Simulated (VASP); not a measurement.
## TaAs: free energy less that at the narrowest width against gaussian width σ, fitted and tested on a withheld row

System: TaAs, 2 Ta and 2 As in the cell. From the study “TaAs: convergence with the k-mesh and smearing”.

Method: convergence of PBEsol results with the smearing; plane waves and PAW (VASP 6.6.1).

One cell and one 7×7×4 mesh.

Computed values, one withheld:

```csv
Gaussian width σ (eV),free energy less that at the narrowest width (meV/atom)
0.01,0.00
0.05,-0.03
0.1,-0.26
0.2,?
0.5,-12.59
```

**Question.** What free energy less that at the narrowest width should the row at gaussian width σ = 0.2 eV hold? Fit a suitable law to the other rows.

**Law.** In a metal whose density of states N is smooth at the Fermi level, smearing lowers the free energy by N σ²/4; the slope and curvature of N add a term in σ⁴, so the fit is a parabola in s = σ². In symbols, F = c0 + c1 s + c2 s², with free energy less that at the narrowest width in meV/atom.

**Fit.** Least squares on 4 rows gives c0 = 0.017038, c1 = -26.2568 and c2 = -96.6856.

```csv
Gaussian width σ (eV),s,computed,fit,computed − fit
0.01,1.000e-4,0.00,0.014,-0.014
0.05,0.0025,-0.03,-0.049,0.019
0.1,0.01,-0.26,-0.255,-0.005
0.5,0.25,-12.59,-12.590,0.000
```

The linear term gives N = 0.11 states per eV and atom, an average over the width; on a finite mesh the narrowest widths see single levels, not a smooth N.

**Prediction.** At gaussian width σ = 0.2 eV, s = 0.04, so the law predicts -1.188 meV/atom. The computed value is -1.52 meV/atom, 0.332 below the prediction. The row lies between fitted rows, so this is an interpolation.

So the prediction fails: the law follows the fitted rows but not this one.

Wall times in the study that this comes from, which may hold more runs than are used here (VASP, SCF, PBEsol, TaAs, 4 atoms, cutoff 400 eV), all on 4 MPI ranks of AMD EPYC 9R45 (Zen 5), shared host:

| k-mesh | runs | wall time |
| --- | --- | --- |
| 2×2×1 | 1 | 1.8 s |
| 3×3×2 | 1 | 2.6 s |
| 4×4×2 | 1 | 4.4 s |
| 5×5×3 | 1 | 7.4 s |
| 6×6×4 | 1 | 12 s |
| 8×8×5 | 1 | 23 s |
| 10×10×6 | 1 | 40 s |
| 12×12×7 | 1 | 65 s |
| 7×7×4 | 11 | 14 to 16 s each |

[Lines on the potential files, build, host, timing and source positions are cut from VASP's logs without a mark.]

[Logs are printed without paths, hosts, clocks, repeated set-up lines and the standing remarks that a program may print on its own settings, such as how far it seeks lower states.]

[Hosts, paths, dates, database ids (printed as entryN), source tags and the programs' standing remarks are cut or masked in the printed files.]

[A measured line is paired with the nearest computed mode of its activity, which favours agreement.]

[In band tables of VASP the shares of atoms and orbitals are scaled to a sum of 1 inside the atoms' spheres.]
